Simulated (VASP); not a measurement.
# TiRe (R3m) in VASP: single point with PBEsol

Aim: the single point of TiRe with PBEsol.

Everything below comes from runs of VASP 6.6.1. Logs are shortened: lines on timing, memory, paths and dates and some standing lists are left out, and cuts for length are marked.

### 1 The cell of the first run

Symmetry: R3m, No. 160, trigonal system. The conventional cell has a = 4.410 Å, b = 4.410 Å, c = 5.401 Å, α = 90.00°, β = 90.00°, γ = 120.00°. Ti (site symmetry 3m) has 1 Re at 1.73 Å within 2.3 Å. Within 2.3 Å of Re (site symmetry 3m) lie 1 Ti at 1.73 Å.

### 2 Single point, PBEsol (shortest bond scaled by 0.64, source dft)

The input, INCAR:

```
SYSTEM = TiRe
ALGO = Normal
EDIFF = 1E-7
ENCUT = 520
GGA = PS
ISIF = 2
ISMEAR = -1
LASPH = .True.
LCHARG = .False.
LREAL = .False.
LWAVE = .False.
NBANDS = 16
NELM = 60
PREC = Accurate
SIGMA = 0.05
```

The input, KPOINTS:

```
k-points
0
Gamma
  10 10 10
  0 0 0
```

The input, POSCAR:

```
TiRe
1.0
    3.1180000000      0.0000000000      0.0000000000
    0.0000000000      3.1180000000      0.0000000000
    0.0000000000      0.0000000000      3.1180000000
Ti Re
1 1
Direct
    0.4100000000      0.4100000000      0.4100000000
    0.0900000000      0.0900000000      0.0900000000
```

Potentials or basis: VASP PAW PBE potentials, release 64 (Ti_sv, Re).

Command:

```
$ cat potpaw_PBE.64/Ti_sv/POTCAR potpaw_PBE.64/Re/POTCAR > POTCAR
$ mpirun -np 1 vasp_std > vasp.out
```

OUTCAR:

```text
SYSTEM = TiRe
   EDIFF = 1E-7
   ENCUT = 520
   GGA = PS
   ISIF = 2
   ISMEAR = -1
   LASPH = .True.
   LREAL = .False.
   NELM = 60
   PREC = Accurate

 ion  position               nearest neighbor table
   1  0.410  0.410  0.410-   2 1.73   2 2.55   2 2.55   2 2.55   2 3.16   2 3.16   2 3.16
   2  0.090  0.090  0.090-   1 1.73   1 2.55   1 2.55   1 2.55   1 3.16   1 3.16   1 3.16

  LATTYP: Found a simple cubic cell.
 ALAT       =     3.1180000000

  Lattice vectors:

 A1 = (   3.1180000000,   0.0000000000,   0.0000000000)
 A2 = (   0.0000000000,   3.1180000000,   0.0000000000)
 A3 = (   0.0000000000,   0.0000000000,   3.1180000000)

Analysis of symmetry for initial positions (statically):
=====================================================================
 Subroutine PRICEL returns:
 Original cell was already a primitive cell.

 Routine SETGRP: Setting up the symmetry group for a
 simple cubic supercell.

 Subroutine GETGRP returns: Found  6 space group operations
 (whereof  6 operations were pure point group operations)
 out of a pool of 48 trial point group operations.

The static configuration has the point symmetry C_3v.

Analysis of symmetry for dynamics (positions and initial velocities):
=====================================================================
 Subroutine PRICEL returns:
 Original cell was already a primitive cell.

 Routine SETGRP: Setting up the symmetry group for a
 simple cubic supercell.

 Subroutine GETGRP returns: Found  6 space group operations
 (whereof  6 operations were pure point group operations)
 out of a pool of 48 trial point group operations.

The dynamic configuration has the point symmetry C_3v.

 Subroutine INISYM returns: Found  6 space group operations
 (whereof  6 operations are pure point group operations),
 and found     1 'primitive' translations

----------------------------------------------------------------------------------------

                                     Primitive cell

  volume of cell :      30.3130

  direct lattice vectors                    reciprocal lattice vectors
     3.118000000  0.000000000  0.000000000     0.320718409  0.000000000  0.000000000
     0.000000000  3.118000000  0.000000000     0.000000000  0.320718409  0.000000000
     0.000000000  0.000000000  3.118000000     0.000000000  0.000000000  0.320718409

  length of vectors
     3.118000000  3.118000000  3.118000000     0.320718409  0.320718409  0.320718409

  position of ions in fractional coordinates (direct lattice)
     0.410000000  0.410000000  0.410000000
     0.090000000  0.090000000  0.090000000

  ion indices of the primitive-cell ions
   primitive index   ion index
                 1           1
                 2           2

----------------------------------------------------------------------------------------

 KPOINTS: k-points

Automatic generation of k-mesh.
 Grid dimensions read from file:
 generate k-points for:   10   10   10

 Generating k-lattice:

  Cartesian coordinates                     Fractional coordinates (reciprocal lattice)
     0.032071841  0.000000000  0.000000000     0.100000000  0.000000000  0.000000000
     0.000000000  0.032071841  0.000000000     0.000000000  0.100000000  0.000000000
     0.000000000  0.000000000  0.032071841     0.000000000  0.000000000  0.100000000

  Length of vectors
     0.032071841  0.032071841  0.032071841

  Shift w.r.t. Gamma in fractional coordinates (k-lattice)
     0.000000000  0.000000000  0.000000000

 Subroutine IBZKPT returns following result:
 ===========================================

 Found    116 irreducible k-points:

 Following reciprocal coordinates:
            Coordinates               Weight
  0.000000  0.000000  0.000000      1.000000
  0.100000  0.000000  0.000000      6.000000
  0.200000  0.000000  0.000000      6.000000
  0.300000  0.000000  0.000000      6.000000
  0.400000  0.000000  0.000000      6.000000
  0.500000  0.000000  0.000000      3.000000
[... 16 lines left out ...]
  0.300000  0.300000  0.000000      6.000000
 -0.300000  0.300000  0.000000      6.000000
 [... further k-points ...]
   k-points           NKPTS =    116   k-points in BZ     NKDIM =    116   number of bands    NBANDS=     16
   number of dos      NEDOS =    301   number of ions     NIONS =      2
   total plane-waves  NPLWV =  13824
   dimension x,y,z NGX =    24 NGY =   24 NGZ =   24
   dimension x,y,z NGXF=    48 NGYF=   48 NGZF=   48
   ions per type =               1   1
   NGX,Y,Z   is equivalent  to a cutoff of  12.80, 12.80, 12.80 a.u.
   NGXF,Y,Z  is equivalent  to a cutoff of  25.59, 25.59, 25.59 a.u.
 SYSTEM =  TiRe
   PREC   = accura    normal or accurate (medium, high low for compatibility)
   ISTART =      0    job   : 0-new  1-cont  2-samecut
   ICHARG =      2    charge: 1-file 2-atom 10-const
   ISPIN  =      1    spin polarized calculation?
   LNONCOLLINEAR =      F non collinear calculations
   LSORBIT =      F    spin-orbit coupling
   LASPH  =      T    aspherical Exc in radial PAW
   ENCUT  =  520.0 eV  38.22 Ry    6.18 a.u.   5.80  5.80  5.80*2*pi/ulx,y,z
   NELM   =     60;   NELMIN=  2; NELMDL= -5     # of ELM steps
   EDIFF  = 0.1E-06   stopping-criterion for ELM
   LREAL  =      F    real-space projection
   EDIFFG = 0.1E-05   stopping-criterion for IOM
   NSW    =      0    number of steps for IOM
   IBRION =     -1    ionic relax: 0-MD 1-quasi-New 2-CG
   NFREE  =      0    steps in history (QN), initial steepest desc. (CG)
   ISIF   =      2    stress and relaxation
   ISYM   =      2    0-nonsym 1-usesym 2-fastsym
   POTIM  = 0.5000    time-step for ionic-motion
   TEBEG  =    0.0;   TEEND  =   0.0 temperature during run
   PSTRESS=    0.0 pullay stress
   NELECT =      19.0000    total number of electrons
   NUPDOWN=      -1.0000    fix difference up-down
   EMIN   =  10.00;   EMAX   =-10.00  energy-range for DOS
   EFERMI =   0.00;   METHOD = LEGACY
   ISMEAR =    -1;   SIGMA  =   0.05  broadening in eV -4-tet -1-fermi 0-gaus
   EFERMI_NEDOS =   21; number of points for ismear=-14 and -15
   IALGO  =     38    algorithm
   IMIX   =      4    mixing-type and parameters
     AMIX     =   0.40;   BMIX     =  1.00
     AMIX_MAG =   1.60;   BMIX_MAG =  1.00
  volume/ion in A,a.u.               =      15.16       102.28
  Fermi-wavevector in a.u.,A,eV,Ry     =   1.401038  2.647578 26.706978  1.962908
  Thomas-Fermi vector in A             =   2.523939
   LORBIT       =      0    0 simple, 1 ext, 2 COOP (PROOUT), +10 PAW based schemes
   GGA     = PS    functional components
   LHFCALC =     F    Hartree Fock is set to
   AEXX    =    0.0000 exact exchange contribution
   IVDW    =     0    specifies the selected vdW correction
   LEPSILON=     F    determine dielectric tensor
   LRPA    =     F    only Hartree local field effects (RPA)
 non-spin polarized calculation
  energy-cutoff  :      520.00
  volume of cell :       30.31
 maximum number of plane-waves:       840
   NGX = 11   NGY = 11   NGZ = 11

 number of electron      18.9999999 magnetization

 Free energy of the ion-electron system (eV)
  ---------------------------------------------------
  ext. energy  EPLUGINS =         0.00000000
  ---------------------------------------------------
  free energy    TOTEN  =       -16.15764815 eV

  energy without entropy =      -16.14284269  energy(sigma->0) =      -16.15024542

 E-fermi :   8.3001     XC(G=0): -12.6322

 val. band max:        8.2882953326   @ k =   0.4000   0.1000   0.1000
 cond. band min:       8.3038380817   @ k =  -0.3000   0.4000   0.3000
 fundamental gap:      0.0155427491
 Fermi energy:         8.3000592490

 k-point     1 :       0.0000    0.0000    0.0000
  band No.  band energies     occupation
      1     -47.1657      2.00000
      2     -24.1088      2.00000
      3     -23.7712      2.00000
      4     -23.7712      2.00000
      5       0.4299      2.00000
      6       3.4044      2.00000
[... 8 lines left out ...]
     15      16.3646      0.00000
     16      21.1795      0.00000

 k-point     2 :       0.1000    0.0000    0.0000
  band No.  band energies     occupation
      1     -47.1633      2.00000
      2     -24.1143      2.00000
      3     -23.7790      2.00000
      4     -23.7684      2.00000
      5       0.6234      2.00000
      6       3.3605      2.00000
[... 8 lines left out ...]
     15      16.0442      0.00000
     16      19.9876      0.00000

 k-point     3 :       0.2000    0.0000    0.0000
  band No.  band energies     occupation
      1     -47.1571      2.00000
      2     -24.1302      2.00000
      3     -23.7978      2.00000
      4     -23.7610      2.00000
      5       1.1700      2.00000
      6       3.2429      2.00000
[... 8 lines left out ...]
     15      15.4762      0.00000
     16      18.1922      0.00000

 k-point     4 :       0.3000    0.0000    0.0000
  band No.  band energies     occupation
      1     -47.1494      2.00000
      2     -24.1528      2.00000
      3     -23.8178      2.00000
      4     -23.7518      2.00000
      5       1.9550      2.00000
      6       3.0929      2.00000
[... 8 lines left out ...]
     15      15.1137      0.00000
     16      16.8245      0.00000
[... 324 lines left out ...]
 k-point    22 :       0.5000    0.2000    0.0000
  band No.  band energies     occupation
      1     -47.1366      2.00000
      2     -24.1787      2.00000
      3     -23.8418      2.00000
      4     -23.7588      2.00000
      5       3.1442      2.00000
      6       3.6671      2.00000
[... 8 lines left out ...]
     15      14.8234      0.00000
     16      15.6056      0.00000

 k-point    23 :       0.3000    0.3000    0.0000
  band No.  band energies     occupation
      1     -47.1374      2.00000
      2     -24.1784      2.00000
      3     -23.8261      2.00000
      4     -23.7711      2.00000
      5       2.7960      2.00000
      6       3.7589      2.00000
[... 8 lines left out ...]
     15      14.7819      0.00000
     16      17.3520      0.00000

 k-point    24 :      -0.3000    0.3000    0.0000
  band No.  band energies     occupation
      1     -47.1396      2.00000
      2     -24.1545      2.00000
      3     -23.8396      2.00000
      4     -23.7726      2.00000
      5       3.1210      2.00000
      6       3.6938      2.00000
[... 8 lines left out ...]
     15      14.1826      0.00000
     16      16.5941      0.00000

 [... further k-points ...]

------------------------ aborting loop because EDIFF is reached ----------------------------------------

  FORCE on cell =-STRESS in cart. coord.  units (eV):
  Direction    XX          YY          ZZ          XY          YZ          ZX
  --------------------------------------------------------------------------------------
  -------------------------------------------------------------------------------------
  Total       13.7136075     13.7136075     13.7136075      7.3419533      7.3419533      7.3419533
  in kB      724.8263356    724.8263356    724.8263356    388.0555232    388.0555232    388.0555232
  external PRESSURE =     724.8263356 kB  Pullay stress =       0.0000000 kB

 VOLUME and BASIS-vectors are now :
 -----------------------------------------------------------------------------
  energy-cutoff  :      520.00
  volume of cell :       30.31
      direct lattice vectors                 reciprocal lattice vectors
     3.118000000  0.000000000  0.000000000     0.320718409  0.000000000  0.000000000
     0.000000000  3.118000000  0.000000000     0.000000000  0.320718409  0.000000000
     0.000000000  0.000000000  3.118000000     0.000000000  0.000000000  0.320718409

 POSITION                                       TOTAL-FORCE (eV/Angst)
 -----------------------------------------------------------------------------------
      1.27838      1.27838      1.27838        11.093131     11.093131     11.093131
      0.28062      0.28062      0.28062       -11.093131    -11.093131    -11.093131
 -----------------------------------------------------------------------------------
    total drift:                                0.000253      0.000253      0.000249

  FREE ENERGIE OF THE ION-ELECTRON SYSTEM (eV)
  ---------------------------------------------------
  free  energy   TOTEN  =       -16.1576481518 eV

  energy  without entropy=      -16.1428426925  energy(sigma->0) =      -16.15024542
```

Run time: 26 s. Hardware: 1 thread of Intel Xeon Platinum 8488C (Sapphire Rapids), shared host; peak memory 0.18 GiB.

Results:

* Free energy: -16.1576 eV
* Pressure: 72.5 GPa
* Largest force: 19.214 eV/Å
* Band gap on the k mesh: zero (an odd number of electrons rules out a gap without spin polarisation)

Forces on the atoms (eV/Å):
```
Ti   11.093  11.093  11.093
Re  -11.093 -11.093 -11.093
```

Levels at points of the mesh, in eV from the Fermi level:
```csv
k point,band 7,band 8,band 9,band 10,band 11,band 12,band 13,band 14
"(0.00, 0.00, 0.00)",-4.90,-1.62,-1.21,-1.21,2.38,2.38,4.01,4.01
"(0.50, 0.00, 0.00)",-3.13,-3.09,-1.26,-0.25,0.63,2.68,3.00,6.62
"(0.50, 0.50, 0.00)",-3.22,-1.95,0.40,1.15,1.69,2.47,2.54,5.73
"(0.50, 0.50, 0.50)",-1.58,-0.94,-0.94,-0.36,1.06,1.06,5.28,5.28
```

Caveat: the cell differs from its parent crystal (shortest bond scaled by 0.64, source dft); atoms lie so close that the PAW spheres overlap strongly, which falsifies energies and pressures; the cell stands under pressure; the PAW data sets were made with another functional, which shifts forces and pressure a little; spin-orbit coupling is left out, which moves the levels of the heavy elements.
